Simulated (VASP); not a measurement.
# Gap, carriers and strain in GeI2 (P-3m1), part 6 of 11

Aim: the gap of GeI2, the masses at its band edges and their response to strain. The start is a cell from a database of measured crystal structures.

VASP 6.6.1, plane waves and PAW; the level of theory is named at each step.

So far, least gap on mesh and path (eV): step 3 (bands on a dense mesh, PBEsol) 1.80; step 5 (bands with spin-orbit coupling, PBEsol, spin-orbit coupling) 1.66; step 8 (bands on the mesh of the strain series, PBEsol) 1.80.

The database entry behind the starting cell has ideal inner coordinates that were not refined, so it need not match the best structure at ambient conditions.

## 9. Strained cell, atoms relaxed, strain hydrostatic -0.5 %

Level of this step: PBEsol; plane waves and PAW (Ge_d, I) (VASP).

Strain can move atoms inside the cell where symmetry leaves them free, so a relaxation comes before the gap is read.

Input file INCAR:

```
SYSTEM = GeI2
PREC = Accurate
ENCUT = 410
EDIFF = 1E-06
NELM = 100
ISMEAR = 0
SIGMA = 0.02
LREAL = .FALSE.
ALGO = Normal
GGA = PS
NBANDS = 20
LORBIT = 11
LWAVE = .FALSE.
LCHARG = .FALSE.
KPAR = 4
IBRION = 2
NSW = 30
ISIF = 2
EDIFFG = -0.003
```

Input file POSCAR:

```
GeI2
1.0
    4.1093500358      0.0000000000      0.0000000000
   -2.0546750179      3.5588015243      0.0000000000
    0.0000000000      0.0000000000      6.7560500000
Ge I
1 2
Direct
    0.0000000000      0.0000000000      0.0000000000
    0.3333333330      0.6666666670      0.2583347488
    0.6666666670      0.3333333330      0.7416652512
```

Input file KPOINTS:

```
Automatic mesh
0
Gamma
8 8 4
0 0 0
```

The projector-augmented-wave data sets are Ge_d and I (PBE family, release 64).

Started as:

```sh
$ mpirun -np 4 vasp_std
```

Output:

```text
[... set-up lines as in an earlier step ...]
 entering main loop
       N       E                     dE             d eps       ncg     rms          rms(c)
DAV:   1     0.192689060249E+03    0.19269E+03   -0.11393E+04  1688   0.187E+03
DAV:   2     0.162324333769E+02   -0.17646E+03   -0.16945E+03  1600   0.481E+02
DAV:   3    -0.843031562548E+01   -0.24663E+02   -0.24322E+02  1696   0.117E+02
DAV:   4    -0.941019172509E+01   -0.97988E+00   -0.97909E+00  1648   0.260E+01
DAV:   5    -0.944331823223E+01   -0.33127E-01   -0.33125E-01  1964   0.511E+00    0.556E+00
DAV:   6    -0.941306271037E+01    0.30256E-01   -0.84902E-02  1704   0.228E+00    0.357E+00
DAV:   7    -0.941275895529E+01    0.30376E-03   -0.48936E-02  1624   0.116E+00    0.289E-01
DAV:   8    -0.941179815415E+01    0.96080E-03   -0.57845E-03  1652   0.656E-01    0.236E-01
DAV:   9    -0.941189560563E+01   -0.97451E-04   -0.74717E-04  1592   0.162E-01    0.281E-02
DAV:  10    -0.941189284524E+01    0.27604E-05   -0.40598E-05  1664   0.571E-02    0.136E-02
DAV:  11    -0.941189616659E+01   -0.33214E-05   -0.52698E-06  1580   0.148E-02    0.252E-03
DAV:  12    -0.941189628118E+01   -0.11459E-06   -0.21374E-07  1076   0.432E-03
   1 F= -.94118963E+01 E0= -.94118963E+01  d E =-.941190E+01
 curvature:   0.00 expect dE= 0.000E+00 dE for cont linesearch  0.000E+00
 trial: gam= 0.00000 g(F)=  0.585E-03 g(S)=  0.000E+00 ort = 0.000E+00 (trialstep = 0.100E+01)
 search vector abs. value=  0.585E-03
 bond charge predicted
       N       E                     dE             d eps       ncg     rms          rms(c)
DAV:   1    -0.941233747447E+01   -0.44131E-03   -0.19854E-02  1468   0.545E-01    0.487E-02
DAV:   2    -0.941240441986E+01   -0.66945E-04   -0.76859E-04  1628   0.148E-01    0.156E-02
DAV:   3    -0.941240386876E+01    0.55111E-06   -0.14792E-05  1784   0.274E-02    0.966E-03
DAV:   4    -0.941240315642E+01    0.71234E-06   -0.11858E-06  1124   0.638E-03
   2 F= -.94124032E+01 E0= -.94124032E+01  d E =-.506875E-03
 trial-energy change:   -0.000507  1 .order   -0.000509   -0.000585   -0.000433
 step:   3.8466(harm=  3.8466)  dis= 0.01444  next Energy=    -9.413021 (dE=-0.112E-02)
 bond charge predicted
       N       E                     dE             d eps       ncg     rms          rms(c)
DAV:   1    -0.941249025750E+01   -0.86389E-04   -0.16109E-01  1412   0.155E+00    0.140E-01
DAV:   2    -0.941303578767E+01   -0.54553E-03   -0.62578E-03  1624   0.422E-01    0.458E-02
DAV:   3    -0.941303224157E+01    0.35461E-05   -0.11896E-04  1712   0.770E-02    0.292E-02
DAV:   4    -0.941302858755E+01    0.36540E-05   -0.10982E-05  1696   0.187E-02    0.117E-02
DAV:   5    -0.941302745422E+01    0.11333E-05   -0.13769E-06   996   0.722E-03    0.253E-03
DAV:   6    -0.941302724978E+01    0.20445E-06   -0.37338E-07   944   0.424E-03
   3 F= -.94130272E+01 E0= -.94130272E+01  d E =-.113097E-02
 curvature:  -1.92 expect dE=-0.226E-06 dE for cont linesearch -0.226E-06
 trial: gam=-0.01397 g(F)=  0.117E-06 g(S)=  0.000E+00 ort = 0.828E-05 (trialstep = 0.157E+01)
 search vector abs. value=  0.124E-09
 reached required accuracy - stopping structural energy minimisation
```

The job ended after 14 s (4 MPI ranks of Intel Xeon 6975P-C (Granite Rapids), shared host; peak memory 0.86 GiB).

OUTCAR, selected parts (step 9):

```text
   ENCUT  =  410.0 eV  30.13 Ry    5.49 a.u.   6.78  6.78 11.15*2*pi/ulx,y,z

   NELECT =      28.0000    total number of electrons

 E-fermi :   4.2138

 k-point     1 :       0.0000    0.0000    0.0000
  band No.  band energies     occupation
    ...
     10       2.6696      2.00000
     11       2.6697      2.00000
     12       2.6697      2.00000
     13       2.7613      2.00000
     14       2.7613      2.00000
     15       6.1345      0.00000
     16       6.5844      0.00000
     17       6.5844      0.00000
     18      10.2984      0.00000
     19      10.9042      0.00000
    ...

  Total        0.7991764      0.7991764      0.4098095      0.0000000      0.0000000      0.0000000
  in kB       12.9593579     12.9593579      6.6454259      0.0000000      0.0000000      0.0000000
  external PRESSURE =      10.8547139 kB  Pullay stress =       0.0000000 kB

 POSITION                                       TOTAL-FORCE (eV/Angst)
 -----------------------------------------------------------------------------------
      0.00000      0.00000      0.00000         0.000000      0.000000      0.000000
     -0.00000      2.37253      1.75977        -0.000000      0.000000      0.001103
      2.05468      1.18627      4.99628         0.000000     -0.000000     -0.001103
 -----------------------------------------------------------------------------------
    total drift:                                0.000000      0.000000     -0.000000

  FREE ENERGIE OF THE ION-ELECTRON SYSTEM (eV)
  ---------------------------------------------------
  free  energy   TOTEN  =        -9.4130272498 eV

  energy  without entropy=       -9.4130272498  energy(sigma->0) =       -9.41302725

[... 4 parts as in an earlier step ...]

[... 13 further parts left out ...]
```

Step by step:

| step | energy less that of the first step (eV) | largest force (eV/Å) |
| --- | --- | --- |
| 1 | 0.0000 | 0.0778 |
| 2 | -0.0005 | 0.0576 |
| 3 | -0.0011 | 0.0011 |

The atoms that moved most (Å):

| atom | dx | dy | dz | length |
| --- | --- | --- | --- | --- |
| I3 | 0.000 | 0.000 | -0.014 | 0.014 |
| I2 | 0.000 | 0.000 | 0.014 | 0.014 |

Final coordinates:

```xyz
3
Lattice="4.1094 0.0000 0.0000 -2.0547 3.5588 0.0000 0.0000 0.0000 6.7561" Properties=species:S:1:pos:R:3 pbc="T T T"
Ge    0.0000    0.0000    0.0000
I     0.0000    2.3725    1.7598
I     2.0547    1.1863    4.9963
```

This step gave:

```yaml
scf_cycles: 22
bands: 20
free_energy_toten: -9.413 eV
fermi_energy: 4.214 eV
pressure: 1.085 GPa
valence_top_at_k: 0, 0, 0.5
gap_on_the_k_mesh: 1.778 eV
least_direct_gap_on_the_k_mesh: 1.778 eV
```

The relaxation ends 0.4 meV an atom lower, with a largest force of 0.0011 eV/Å.

## 10. Bands of the strained cell, strain hydrostatic -0.5 %

The gap is read at the strained, relaxed geometry.

Changes to INCAR since step 9:

```diff
@@ -10,3 +10,3 @@
 GGA = PS
-NBANDS = 20
+NBANDS = 27
 LORBIT = 11
@@ -15,5 +15,2 @@
 KPAR = 4
-IBRION = 2
-NSW = 30
 ISIF = 2
-EDIFFG = -0.003
```

Input file POSCAR:

```
GeI2
1.0
    4.1093500358      0.0000000000      0.0000000000
   -2.0546750179      3.5588015243      0.0000000000
    0.0000000000      0.0000000000      6.7560500000
Ge I
1 2
Direct
    0.0000000000      0.0000000000      0.0000000000
    0.3333333330      0.6666666670      0.2604727448
    0.6666666670      0.3333333330      0.7395272552
```

KPOINTS is that of step 9.

Input file KPOINTS_OPT:

```
Line mode
16
Line-mode
Reciprocal
  0.00000000   0.00000000   0.00000000 GAMMA
  0.50000000   0.00000000   0.00000000 M

  0.50000000   0.00000000   0.00000000 M
  0.33333333   0.33333333   0.00000000 K

  0.33333333   0.33333333   0.00000000 K
  0.00000000   0.00000000   0.00000000 GAMMA

  0.00000000   0.00000000   0.00000000 GAMMA
  0.00000000   0.00000000   0.50000000 A

  0.00000000   0.00000000   0.50000000 A
  0.50000000   0.00000000   0.50000000 L

  0.50000000   0.00000000   0.50000000 L
  0.33333333   0.33333333   0.50000000 H

  0.33333333   0.33333333   0.50000000 H
  0.00000000   0.00000000   0.50000000 A

  0.50000000   0.00000000   0.50000000 L
  0.50000000   0.00000000   0.00000000 M

  0.33333333   0.33333333   0.00000000 K
  0.33333333   0.33333333   0.50000000 H
```

Started as:

```sh
$ mpirun -np 4 vasp_std
```

Output:

```text
[... set-up lines as in an earlier step ...]
 entering main loop
       N       E                     dE             d eps       ncg     rms          rms(c)
DAV:   1     0.201823011198E+03    0.20182E+03   -0.10612E+04  2432   0.137E+03
DAV:   2     0.204987439811E+02   -0.18132E+03   -0.16934E+03  2152   0.471E+02
DAV:   3    -0.815609298243E+01   -0.28655E+02   -0.28347E+02  2275   0.963E+01
DAV:   4    -0.940919382042E+01   -0.12531E+01   -0.12522E+01  2291   0.226E+01
DAV:   5    -0.944584522065E+01   -0.36651E-01   -0.36649E-01  2430   0.432E+00    0.541E+00
DAV:   6    -0.941410568740E+01    0.31740E-01   -0.80793E-02  2506   0.174E+00    0.353E+00
DAV:   7    -0.941390680776E+01    0.19888E-03   -0.42796E-02  2237   0.887E-01    0.243E-01
DAV:   8    -0.941293407461E+01    0.97273E-03   -0.54725E-03  2350   0.508E-01    0.208E-01
DAV:   9    -0.941302420597E+01   -0.90131E-04   -0.57945E-04  2121   0.112E-01    0.269E-02
DAV:  10    -0.941302454140E+01   -0.33543E-06   -0.28774E-05  2258   0.311E-02    0.142E-02
DAV:  11    -0.941302706429E+01   -0.25229E-05   -0.30331E-06  2085   0.976E-03    0.352E-03
DAV:  12    -0.941302735349E+01   -0.28920E-06   -0.31007E-07  1647   0.298E-03
   1 F= -.94130274E+01 E0= -.94130274E+01  d E =-.639211E-20
 Start KPOINTS_OPT (optional k-point list driver)
k-point batch [1-35\144]
       N       E                     dE             ncg
DAV:   1    -0.519405297237E+03   -0.21365E+05     2386
DAV:   2    -0.683420325987E+04   -0.63148E+04     2121
DAV:   3    -0.783261160638E+04   -0.99841E+03     2238
DAV:   4    -0.787698491154E+04   -0.44373E+02     2334
DAV:   5    -0.787829171249E+04   -0.13068E+01     2377
DAV:   6    -0.787834080474E+04   -0.49092E-01     2462
DAV:   7    -0.787834206020E+04   -0.12555E-02     2528
DAV:   8    -0.787834209534E+04   -0.35147E-04     2241
DAV:   9    -0.787834209637E+04   -0.10303E-05     1528
DAV:  10    -0.787834209654E+04   -0.16968E-06     1358
[...]
k-point batch [141-144\144]
       N       E                     dE             ncg
DAV:   1     0.226568728623E+05   -0.34206E+04      277
DAV:   2     0.219437523632E+05   -0.71312E+03      248
DAV:   3     0.218345254737E+05   -0.10923E+03      269
DAV:   4     0.218298855515E+05   -0.46399E+01      264
DAV:   5     0.218297436527E+05   -0.14190E+00      279
DAV:   6     0.218297378104E+05   -0.58423E-02      280
DAV:   7     0.218297376328E+05   -0.17758E-03      276
DAV:   8     0.218297376303E+05   -0.24666E-05      248
DAV:   9     0.218297376302E+05   -0.10059E-06      199
```

The job ended after 37 s (4 MPI ranks; peak memory 0.99 GiB).

From OUTCAR (step 10):

```text
   NELECT =      28.0000    total number of electrons

 E-fermi :   4.1640

 k-point     1 :       0.0000    0.0000    0.0000
  band No.  band energies     occupation
    ...
     10       2.6695      2.00000
     11       2.6697      2.00000
     12       2.6697      2.00000
     13       2.7613      2.00000
     14       2.7613      2.00000
     15       6.1345      0.00000
     16       6.5844      0.00000
     17       6.5844      0.00000
     18      10.2984      0.00000
     19      10.9040      0.00000
    ...

  Total        0.8023798      0.8023798      0.4123499      0.0000000      0.0000000      0.0000000
  in kB       13.0113029     13.0113029      6.6866215      0.0000000      0.0000000      0.0000000
  external PRESSURE =      10.9030758 kB  Pullay stress =       0.0000000 kB

 POSITION                                       TOTAL-FORCE (eV/Angst)
 -----------------------------------------------------------------------------------
      0.00000      0.00000      0.00000         0.000000      0.000000      0.000000
     -0.00000      2.37253      1.75977        -0.000000      0.000000      0.001287
      2.05468      1.18627      4.99628         0.000000      0.000000     -0.001287
 -----------------------------------------------------------------------------------
    total drift:                                0.000000     -0.000000      0.000000

  FREE ENERGIE OF THE ION-ELECTRON SYSTEM (eV)
  ---------------------------------------------------
  free  energy   TOTEN  =        -9.4130273535 eV

  energy  without entropy=       -9.4130273535  energy(sigma->0) =       -9.41302735

[... 8 parts as in an earlier step ...]

[... 9 further parts left out ...]
```

Numbers from this step:

| Item | Value |
| --- | --- |
| SCF cycles | 12 |
| bands | 27 |
| Fermi energy | 4.164 eV |
| pressure | 1.090 GPa |
| least gap on mesh and path | 1.775 eV |
| least direct gap on mesh and path | 1.778 eV |
| valence top at k | 0.02222, 0.02222, 0.5 |

The electronic bands at the labelled points (eV, zero at the valence-band top; v1 is the highest filled band, c1 the lowest empty one):

| point | v4 | v3 | v2 | v1 | c1 | c2 | c3 | c4 |
| --- | --- | --- | --- | --- | --- | --- | --- | --- |
| Γ | -1.38 | -1.38 | -1.28 | -1.28 | 2.09 | 2.54 | 2.54 | 6.25 |
| 0.47 of the way | -2.32 | -1.35 | -1.09 | -0.38 | 2.24 | 2.86 | 3.21 | 5.20 |
| M | -2.89 | -2.60 | -1.31 | -0.81 | 2.21 | 2.95 | 4.12 | 4.24 |
| 0.47 of the way | -3.39 | -2.47 | -2.08 | -0.86 | 3.15 | 3.16 | 4.20 | 4.85 |
| K | -3.62 | -2.58 | -2.58 | -1.20 | 3.91 | 3.91 | 4.21 | 6.28 |
| 0.47 of the way | -2.23 | -2.15 | -1.37 | -0.50 | 2.89 | 3.05 | 3.34 | 5.67 |
| Γ | -1.38 | -1.38 | -1.28 | -1.28 | 2.09 | 2.54 | 2.54 | 6.25 |
| 0.47 of the way | -1.46 | -1.18 | -1.18 | -0.47 | 1.95 | 2.44 | 2.44 | 6.16 |
| A | -1.50 | -1.10 | -1.10 | 0.00 | 1.77 | 2.33 | 2.33 | 5.83 |
| 0.47 of the way | -2.24 | -2.15 | -1.38 | -0.60 | 2.77 | 3.05 | 3.56 | 5.30 |
| L | -2.68 | -2.07 | -1.72 | -1.45 | 2.49 | 2.98 | 3.53 | 4.65 |
| 0.47 of the way | -3.23 | -1.66 | -1.60 | -0.86 | 2.58 | 2.96 | 3.34 | 5.33 |
| H | -3.99 | -1.50 | -1.50 | -0.37 | 2.56 | 2.56 | 3.31 | 6.98 |
| 0.47 of the way | -2.80 | -1.89 | -1.86 | -0.29 | 2.53 | 3.48 | 3.57 | 5.48 |
| A | -1.50 | -1.10 | -1.10 | 0.00 | 1.77 | 2.33 | 2.33 | 5.83 |
| jump to L | -2.68 | -2.07 | -1.72 | -1.45 | 2.49 | 2.98 | 3.53 | 4.65 |
| 0.47 of the way | -2.79 | -2.02 | -1.52 | -1.36 | 2.61 | 3.21 | 3.26 | 4.49 |
| M | -2.89 | -2.60 | -1.31 | -0.81 | 2.21 | 2.95 | 4.12 | 4.24 |
| jump to K | -3.62 | -2.58 | -2.58 | -1.20 | 3.91 | 3.91 | 4.21 | 6.28 |
| 0.47 of the way | -3.80 | -2.07 | -2.07 | -0.84 | 3.29 | 3.29 | 3.81 | 6.52 |
| H | -3.99 | -1.50 | -1.50 | -0.37 | 2.56 | 2.56 | 3.31 | 6.98 |

Of the projections kept (Ge, I), the largest for each band there; the rest of the weight can lie on other orbitals:

| point | v4 | v3 | v2 | v1 | c1 | c2 | c3 | c4 |
| --- | --- | --- | --- | --- | --- | --- | --- | --- |
| Γ | I 0.83 | I 0.83 | I 0.97 | I 0.97 | Ge 0.54 | Ge 0.68 | Ge 0.68 | I 0.61 |
| M | I 0.78 | I 0.87 | I 0.97 | I 0.79 | Ge 0.62 | Ge 0.61 | I 0.78 | I 0.53 |
| K | I 0.74 | I 0.96 | I 0.96 | I 0.72 | I 0.51 | I 0.51 | Ge 0.55 | I 0.87 |
| Γ | I 0.83 | I 0.83 | I 0.97 | I 0.97 | Ge 0.54 | Ge 0.68 | Ge 0.68 | I 0.61 |
| A | I 0.85 | I 0.97 | I 0.97 | I 0.70 | Ge 0.67 | Ge 0.71 | Ge 0.71 | I 0.81 |
| L | I 0.76 | I 0.86 | I 0.98 | I 0.79 | Ge 0.60 | I 0.55 | Ge 0.56 | I 0.67 |

Between step 8 and this run (strain hydrostatic -0.5 %) the value for the least gap on mesh and path moves from 1.80 eV to 1.78 eV.

## 11. Strained cell, atoms relaxed, strain hydrostatic 0.5 %

Changes to INCAR since step 10:

```diff
@@ -10,3 +10,3 @@
 GGA = PS
-NBANDS = 27
+NBANDS = 20
 LORBIT = 11
@@ -15,2 +15,5 @@
 KPAR = 4
+IBRION = 2
+NSW = 30
 ISIF = 2
+EDIFFG = -0.003
```

Input file POSCAR:

```
GeI2
1.0
    4.1506500362      0.0000000000      0.0000000000
   -2.0753250181      3.5945683737      0.0000000000
    0.0000000000      0.0000000000      6.8239500000
Ge I
1 2
Direct
    0.0000000000      0.0000000000      0.0000000000
    0.3333333330      0.6666666670      0.2583347488
    0.6666666670      0.3333333330      0.7416652512
```

KPOINTS is that of step 10.

Started as:

```sh
$ mpirun -np 4 vasp_std
```

Output:

```text
[... set-up lines as in an earlier step ...]
 entering main loop
       N       E                     dE             d eps       ncg     rms          rms(c)
DAV:   1     0.193356380603E+03    0.19336E+03   -0.11425E+04  1636   0.182E+03
DAV:   2     0.163274912113E+02   -0.17703E+03   -0.16892E+03  1588   0.476E+02
DAV:   3    -0.844315886975E+01   -0.24771E+02   -0.24551E+02  1720   0.117E+02
DAV:   4    -0.943569420840E+01   -0.99254E+00   -0.99178E+00  1648   0.259E+01
[...]
DAV:  10    -0.942811368991E+01   -0.19552E-05   -0.31799E-05  1656   0.474E-02    0.146E-02
DAV:  11    -0.942811719636E+01   -0.35064E-05   -0.45877E-06  1600   0.133E-02    0.381E-03
DAV:  12    -0.942811736661E+01   -0.17025E-06   -0.24226E-07  1036   0.382E-03
   1 F= -.94281174E+01 E0= -.94281174E+01  d E =-.942812E+01
[...]
2 F= -.94285868E+01 E0= -.94285868E+01  d E =-.469432E-03
[...]
3 F= -.94292453E+01 E0= -.94292453E+01  d E =-.112796E-02
[...]
4 F= -.94292493E+01 E0= -.94292493E+01  d E =-.113192E-02
[...]
reached required accuracy - stopping structural energy minimisation
```

Run time: 18 s. Hardware: 4 MPI ranks; peak memory 0.84 GiB; 70 s of CPU time.

From OUTCAR (step 11):

```text
  Total        0.3675750      0.3675750      0.1493174      0.0000000     -0.0000000      0.0000000
  in kB        5.7843940      5.7843940      2.3497541      0.0000000     -0.0000000      0.0000000
  external PRESSURE =       4.6395140 kB  Pullay stress =       0.0000000 kB

 POSITION                                       TOTAL-FORCE (eV/Angst)
 -----------------------------------------------------------------------------------
      0.00000      0.00000      0.00000        -0.000000      0.000000      0.000000
     -0.00000      2.39638      1.74773        -0.000000     -0.000000     -0.000004
      2.07533      1.19819      5.07622         0.000000      0.000000      0.000004
 -----------------------------------------------------------------------------------
    total drift:                                0.000000     -0.000000      0.000000

  FREE ENERGIE OF THE ION-ELECTRON SYSTEM (eV)
  ---------------------------------------------------
  free  energy   TOTEN  =        -9.4292492847 eV

  energy  without entropy=       -9.4292492847  energy(sigma->0) =       -9.42924928

[... 2 parts as in an earlier step ...]

[... 2 further parts left out ...]
[key lines of the parts left out:]
E-fermi :   3.7467
```

Step by step:

| step | energy less that of the first step (eV) | largest force (eV/Å) |
| --- | --- | --- |
| 1 | 0.0000 | 0.0741 |
| 2 | -0.0005 | 0.0567 |
| 3 | -0.0011 | 0.0041 |
| 4 | -0.0011 | 0.0000 |

The atoms that moved most (Å):

| atom | dx | dy | dz | length |
| --- | --- | --- | --- | --- |
| I2 | 0.000 | 0.000 | -0.015 | 0.015 |
| I3 | 0.000 | 0.000 | 0.015 | 0.015 |

The relaxed structure:

```cif
data_structure
_symmetry_space_group_name_H-M 'P 1'
_symmetry_Int_Tables_number 1
_cell_length_a 4.1507
_cell_length_b 4.1507
_cell_length_c 6.8239
_cell_angle_alpha 90.000
_cell_angle_beta 90.000
_cell_angle_gamma 120.000
_cell_volume 101.81
loop_
_atom_site_label
_atom_site_type_symbol
_atom_site_fract_x
_atom_site_fract_y
_atom_site_fract_z
_atom_site_occupancy
Ge1 Ge 0.00000 0.00000 0.00000 1
I2 I 0.33333 0.66667 0.25612 1
I3 I 0.66667 0.33333 0.74388 1
```

First to last step the energy falls by 0.001 eV; the largest move, 0.015 Å, is that of I2 and 1 other atom alike.

(Continued in part 7 of 11.)

[Lines on the potential files, build, host, timing and source positions are cut from VASP's logs without a mark.]

[Logs are printed without paths, hosts, clocks, repeated set-up lines and the standing remarks that a program may print on its own settings, such as how far it seeks lower states.]

[Hosts, paths, dates, database ids (printed as entryN), source tags and the programs' standing remarks are cut or masked in the printed files.]

[In band tables of VASP the shares of atoms and orbitals are scaled to a sum of 1 inside the atoms' spheres.]

[Gaps and slopes under strain along one axis are those of the sampled path and mesh points; where strain splits equal valleys, another of them can be the edge.]
